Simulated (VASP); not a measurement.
# TiAu (Pm-3m) in VASP: single point with PBEsol

Aim: the single point of TiAu with PBEsol.

All numbers are computed with VASP 6.6.1; they aren't measurements. Logs are shortened: lines on timing, memory, paths and dates and some standing lists are left out, and cuts for length are marked.

### Step 1. The cell of the first run

The structure is cubic, space group Pm-3m (No. 221). Conventional cell: a = 3.279 Å, b = 3.279 Å, c = 3.279 Å, α = 90.00°, β = 90.00°, γ = 90.00°. Ti (site symmetry m-3m) is surrounded by 8 Au at 2.84 Å. Around Au (site symmetry m-3m) lie 8 Ti at 2.84 Å.

Measurements of this composition are mostly on another form, of space group No. 51.

### Step 2. Single point, PBEsol, collinear spin, typed start (shortest bond scaled by 1, PAW files)

INCAR

```
PREC = Accurate
ENCUT = 520
EDIFF = 1E-6
ISMEAR = -1
SIGMA = 0.05
LREAL = F
LASPH = T
NELM = 150
ALGO = Normal
ISIF = 2
LWAVE = F
LCHARG = F
ISPIN = 2
MAGMOM = 1 0
LORBIT = 11
LMAXMIX = 4
GGA = PS
NBANDS = 22
```

KPOINTS

```
regular mesh
0
Gamma
  9 9 9
```

POSCAR

```
TiAu
1.0
    3.2789440000      0.0000000000      0.0000000000
    0.0000000000      3.2789440000      0.0000000000
    0.0000000000      0.0000000000      3.2789440000
Ti Au
1 1
Direct
    0.5000000000      0.5000000000      0.5000000000
    0.0000000000      0.0000000000      0.0000000000
```

Potentials or basis: VASP PAW PBE potentials, release 64 (Ti_sv, Au).

Command:

```sh
cat potpaw_PBE.64/Ti_sv/POTCAR potpaw_PBE.64/Au/POTCAR > POTCAR
mpirun -np 1 vasp_std > vasp.out
```

OUTCAR:

```text
PREC = Accurate
   ENCUT = 520
   EDIFF = 1E-6
   ISMEAR = -1
   LREAL = F
   LASPH = T
   NELM = 150
   ISIF = 2
   ISPIN = 2
   LORBIT = 11
   GGA = PS

 ion  position               nearest neighbor table
   1  0.500  0.500  0.500-   2 2.84   2 2.84   2 2.84   2 2.84   2 2.84   2 2.84   2 2.84   2 2.84

   2  0.000  0.000  0.000-   1 2.84   1 2.84   1 2.84   1 2.84   1 2.84   1 2.84   1 2.84   1 2.84

  LATTYP: Found a simple cubic cell.
 ALAT       =     3.2789440000

  Lattice vectors:

 A1 = (   3.2789440000,   0.0000000000,   0.0000000000)
 A2 = (   0.0000000000,   3.2789440000,   0.0000000000)
 A3 = (   0.0000000000,   0.0000000000,   3.2789440000)

Analysis of symmetry for initial positions (statically):
=====================================================================
 Subroutine PRICEL returns:
 Original cell was already a primitive cell.

 Routine SETGRP: Setting up the symmetry group for a
 simple cubic supercell.

 Subroutine GETGRP returns: Found 48 space group operations
 (whereof 48 operations were pure point group operations)
 out of a pool of 48 trial point group operations.

The static configuration has the point symmetry O_h .

Analysis of symmetry for dynamics (positions and initial velocities):
=====================================================================
 Subroutine PRICEL returns:
 Original cell was already a primitive cell.

 Routine SETGRP: Setting up the symmetry group for a
 simple cubic supercell.

 Subroutine GETGRP returns: Found 48 space group operations
 (whereof 48 operations were pure point group operations)
 out of a pool of 48 trial point group operations.

The dynamic configuration has the point symmetry O_h .

Analysis of structural, dynamic, and magnetic symmetry:
=====================================================================
 Subroutine PRICEL returns:
 Original cell was already a primitive cell.

 Routine SETGRP: Setting up the symmetry group for a
 simple cubic supercell.

 Subroutine GETGRP returns: Found 48 space group operations
 (whereof 48 operations were pure point group operations)
 out of a pool of 48 trial point group operations.

The overall configuration has the point symmetry O_h .

 Subroutine INISYM returns: Found 48 space group operations
 (whereof 48 operations are pure point group operations),
 and found     1 'primitive' translations

----------------------------------------------------------------------------------------

                                     Primitive cell

  volume of cell :      35.2535

  direct lattice vectors                    reciprocal lattice vectors
     3.278944000  0.000000000  0.000000000     0.304976236  0.000000000  0.000000000
     0.000000000  3.278944000  0.000000000     0.000000000  0.304976236  0.000000000
     0.000000000  0.000000000  3.278944000     0.000000000  0.000000000  0.304976236

  length of vectors
     3.278944000  3.278944000  3.278944000     0.304976236  0.304976236  0.304976236

  position of ions in fractional coordinates (direct lattice)
     0.500000000  0.500000000  0.500000000
     0.000000000  0.000000000  0.000000000

  ion indices of the primitive-cell ions
   primitive index   ion index
                 1           1
                 2           2

----------------------------------------------------------------------------------------

 KPOINTS: regular mesh

Automatic generation of k-mesh.
 Grid dimensions read from file:
 generate k-points for:    9    9    9

 Generating k-lattice:

  Cartesian coordinates                     Fractional coordinates (reciprocal lattice)
     0.033886248  0.000000000  0.000000000     0.111111111  0.000000000  0.000000000
     0.000000000  0.033886248  0.000000000     0.000000000  0.111111111  0.000000000
     0.000000000  0.000000000  0.033886248     0.000000000  0.000000000  0.111111111

  Length of vectors
     0.033886248  0.033886248  0.033886248

  Shift w.r.t. Gamma in fractional coordinates (k-lattice)
     0.000000000  0.000000000  0.000000000

 Subroutine IBZKPT returns following result:
 ===========================================

 Found     35 irreducible k-points:

 Following reciprocal coordinates:
            Coordinates               Weight
  0.000000  0.000000  0.000000      1.000000
  0.111111  0.000000  0.000000      6.000000
  0.222222  0.000000  0.000000      6.000000
  0.333333  0.000000  0.000000      6.000000
  0.444444  0.000000  0.000000      6.000000
  0.111111  0.111111  0.000000     12.000000
[... 16 lines left out ...]
  0.333333  0.333333  0.111111     24.000000
  0.444444  0.333333  0.111111     48.000000
 [... further k-points ...]
   k-points           NKPTS =     35   k-points in BZ     NKDIM =     35   number of bands    NBANDS=     22
   number of dos      NEDOS =    301   number of ions     NIONS =      2
   total plane-waves  NPLWV =  13824
   dimension x,y,z NGX =    24 NGY =   24 NGZ =   24
   dimension x,y,z NGXF=    48 NGYF=   48 NGZF=   48
   ions per type =               1   1
   NGX,Y,Z   is equivalent  to a cutoff of  12.17, 12.17, 12.17 a.u.
   NGXF,Y,Z  is equivalent  to a cutoff of  24.34, 24.34, 24.34 a.u.
 SYSTEM =  unknown system
   PREC   = accura    normal or accurate (medium, high low for compatibility)
   ISTART =      0    job   : 0-new  1-cont  2-samecut
   ICHARG =      2    charge: 1-file 2-atom 10-const
   ISPIN  =      2    spin polarized calculation?
   LNONCOLLINEAR =      F non collinear calculations
   LSORBIT =      F    spin-orbit coupling
   LASPH  =      T    aspherical Exc in radial PAW
   ENCUT  =  520.0 eV  38.22 Ry    6.18 a.u.   6.10  6.10  6.10*2*pi/ulx,y,z
   NELM   =    150;   NELMIN=  2; NELMDL= -5     # of ELM steps
   EDIFF  = 0.1E-05   stopping-criterion for ELM
   LREAL  =      F    real-space projection
   EDIFFG = 0.1E-04   stopping-criterion for IOM
   NSW    =      0    number of steps for IOM
   IBRION =     -1    ionic relax: 0-MD 1-quasi-New 2-CG
   NFREE  =      0    steps in history (QN), initial steepest desc. (CG)
   ISIF   =      2    stress and relaxation
   ISYM   =      2    0-nonsym 1-usesym 2-fastsym
   POTIM  = 0.5000    time-step for ionic-motion
   TEBEG  =    0.0;   TEEND  =   0.0 temperature during run
   PSTRESS=    0.0 pullay stress
   NELECT =      23.0000    total number of electrons
   NUPDOWN=      -1.0000    fix difference up-down
   EMIN   =  10.00;   EMAX   =-10.00  energy-range for DOS
   EFERMI =   0.00;   METHOD = LEGACY
   ISMEAR =    -1;   SIGMA  =   0.05  broadening in eV -4-tet -1-fermi 0-gaus
   EFERMI_NEDOS =   21; number of points for ismear=-14 and -15
   IALGO  =     38    algorithm
   IMIX   =      4    mixing-type and parameters
     AMIX     =   0.40;   BMIX     =  1.00
     AMIX_MAG =   1.60;   BMIX_MAG =  1.00
  volume/ion in A,a.u.               =      17.63       118.95
  Fermi-wavevector in a.u.,A,eV,Ry     =   1.419875  2.683175 27.429957  2.016045
  Thomas-Fermi vector in A             =   2.540850
   LORBIT       =     11    0 simple, 1 ext, 2 COOP (PROOUT), +10 PAW based schemes
   GGA     = PS    functional components
   LHFCALC =     F    Hartree Fock is set to
   AEXX    =    0.0000 exact exchange contribution
   IVDW    =     0    specifies the selected vdW correction
   LEPSILON=     F    determine dielectric tensor
   LRPA    =     F    only Hartree local field effects (RPA)
 spin polarized calculation
  energy-cutoff  :      520.00
  volume of cell :       35.25
 maximum number of plane-waves:       963
   NGX = 13   NGY = 13   NGZ = 13

 number of electron      23.0000007 magnetization       0.7431094

 Free energy of the ion-electron system (eV)
  ---------------------------------------------------
  ext. energy  EPLUGINS =         0.00000000
  ---------------------------------------------------
  free energy    TOTEN  =       -12.91998261 eV

  energy without entropy =      -12.89843159  energy(sigma->0) =      -12.90920710

 E-fermi :   8.8174     XC(G=0): -12.1294

 val. band max:        8.7989233078   @ k =   0.2222   0.2222   0.2222
 cond. band min:       8.8202472515   @ k =   0.0000   0.0000   0.0000
 fundamental gap:      0.0213239437
 Fermi energy:         8.8174100009

 spin component 1

 k-point     1 :       0.0000    0.0000    0.0000
  band No.  band energies     occupation
      1     -48.6715      1.00000
      2     -24.9487      1.00000
      3     -24.9487      1.00000
      4     -24.9487      1.00000
      5       0.2519      1.00000
      6       2.7613      1.00000
[... 14 lines left out ...]
     21      23.0528      0.00000
     22      25.1427      0.00000

 k-point     2 :       0.1111    0.0000    0.0000
  band No.  band energies     occupation
      1     -48.6704      1.00000
      2     -24.9628      1.00000
      3     -24.9479      1.00000
      4     -24.9479      1.00000
      5       0.4621      1.00000
      6       2.8239      1.00000
[... 14 lines left out ...]
     21      23.7874      0.00000
     22      24.8774      0.00000

 k-point     3 :       0.2222    0.0000    0.0000
  band No.  band energies     occupation
      1     -48.6674      1.00000
      2     -24.9984      1.00000
      3     -24.9459      1.00000
      4     -24.9459      1.00000
      5       1.0493      1.00000
      6       2.9926      1.00000
[... 14 lines left out ...]
     21      24.3867      0.00000
     22      25.7593      0.00000
[... 476 lines left out ...]
 k-point    23 :       0.3333    0.3333    0.1111
  band No.  band energies     occupation
      1     -48.6562      1.00000
      2     -25.0272      1.00000
      3     -25.0233      1.00000
      4     -24.9487      1.00000
      5       2.7443      1.00000
      6       3.1822      1.00000
[... 14 lines left out ...]
     21      23.0086      0.00000
     22      24.0689      0.00000

 k-point    24 :       0.4444    0.3333    0.1111
  band No.  band energies     occupation
      1     -48.6543      1.00000
      2     -25.0494      1.00000
      3     -25.0218      1.00000
      4     -24.9465      1.00000
      5       2.8510      1.00000
      6       3.0039      1.00000
[... 14 lines left out ...]
     21      22.5748      0.00000
     22      23.7462      0.00000

 [... further k-points ...]

 spin component 2

 k-point     1 :       0.0000    0.0000    0.0000
  band No.  band energies     occupation
      1     -48.1539      1.00000
      2     -24.4290      1.00000
      3     -24.4290      1.00000
      4     -24.4290      1.00000
      5       0.4181      1.00000
      6       2.8779      1.00000
[... 14 lines left out ...]
     21      23.4226      0.00000
     22      25.3130      0.00000

 k-point     2 :       0.1111    0.0000    0.0000
  band No.  band energies     occupation
      1     -48.1527      1.00000
      2     -24.4431      1.00000
      3     -24.4282      1.00000
      4     -24.4282      1.00000
      5       0.6275      1.00000
      6       2.9352      1.00000
[... 14 lines left out ...]
     21      24.1289      0.00000
     22      25.0439      0.00000

 k-point     3 :       0.2222    0.0000    0.0000
  band No.  band energies     occupation
      1     -48.1498      1.00000
      2     -24.4786      1.00000
      3     -24.4261      1.00000
      4     -24.4261      1.00000
      5       1.2093      1.00000
      6       3.0885      1.00000
[... 14 lines left out ...]
     21      24.5368      0.00000
     22      25.9365      0.00000
[... 476 lines left out ...]
 k-point    23 :       0.3333    0.3333    0.1111
  band No.  band energies     occupation
      1     -48.1387      1.00000
      2     -24.5069      1.00000
      3     -24.5029      1.00000
      4     -24.4286      1.00000
      5       2.8560      1.00000
      6       3.2751      1.00000
[... 14 lines left out ...]
     21      23.2351      0.00000
     22      24.3241      0.00000

 k-point    24 :       0.4444    0.3333    0.1111
  band No.  band energies     occupation
      1     -48.1367      1.00000
      2     -24.5289      1.00000
      3     -24.5014      1.00000
      4     -24.4263      1.00000
      5       2.9558      1.00000
      6       3.0937      1.00000
[... 14 lines left out ...]
     21      22.7844      0.00000
     22      24.0212      0.00000

 [... further k-points ...]
[... 5 lines left out ...]
  --------------------------------------------------------------------------------------
  -------------------------------------------------------------------------------------
  Total       -1.5836388     -1.5836388     -1.5836388      0.0000000     -0.0000000     -0.0000000
  in kB      -71.9721919    -71.9721919    -71.9721919      0.0000000     -0.0000000     -0.0000000
  external PRESSURE =     -71.9721919 kB  Pullay stress =       0.0000000 kB

 VOLUME and BASIS-vectors are now :
 -----------------------------------------------------------------------------
  energy-cutoff  :      520.00
  volume of cell :       35.25
      direct lattice vectors                 reciprocal lattice vectors
     3.278944000  0.000000000  0.000000000     0.304976236  0.000000000  0.000000000
     0.000000000  3.278944000  0.000000000     0.000000000  0.304976236  0.000000000
     0.000000000  0.000000000  3.278944000     0.000000000  0.000000000  0.304976236

 POSITION                                       TOTAL-FORCE (eV/Angst)
 -----------------------------------------------------------------------------------
      1.63947      1.63947      1.63947         0.000000      0.000000      0.000000
      0.00000      0.00000      0.00000         0.000000      0.000000      0.000000
 -----------------------------------------------------------------------------------
    total drift:                                0.000000      0.000000     -0.000000

  FREE ENERGIE OF THE ION-ELECTRON SYSTEM (eV)
  ---------------------------------------------------
  free  energy   TOTEN  =       -12.9199826078 eV

  energy  without entropy=      -12.8984315937  energy(sigma->0) =      -12.90920710

 total charge

# of ion       s       p       d       tot
------------------------------------------
    1        2.183   6.111   1.789  10.083
    2        0.719   0.448   8.596   9.762
--------------------------------------------------
tot          2.901   6.559  10.385  19.846

 magnetization (x)

# of ion       s       p       d       tot
------------------------------------------
    1        0.003   0.012   0.525   0.540
    2       -0.008   0.010   0.047   0.049
--------------------------------------------------
tot         -0.006   0.022   0.573   0.589
```

It took 24 s on 1 thread of Intel Xeon Platinum 8488C (Sapphire Rapids), shared host; peak memory 0.18 GiB.

Results:

* Free energy: -12.9200 eV
* Pressure: -7.2 GPa
* Band gap on the k mesh: none (metal or under the smearing width)
* Net moment: 0.74 μB per cell
* Site moments: Ti +0.54; Au +0.05 μB
* Valence electrons inside the program's atomic spheres: Ti 10.08; Au 9.76

Caveat: the PAW data sets were made with another functional, which shifts forces and pressure a little. The run has no spin-orbit coupling, so splittings on Au are missing.
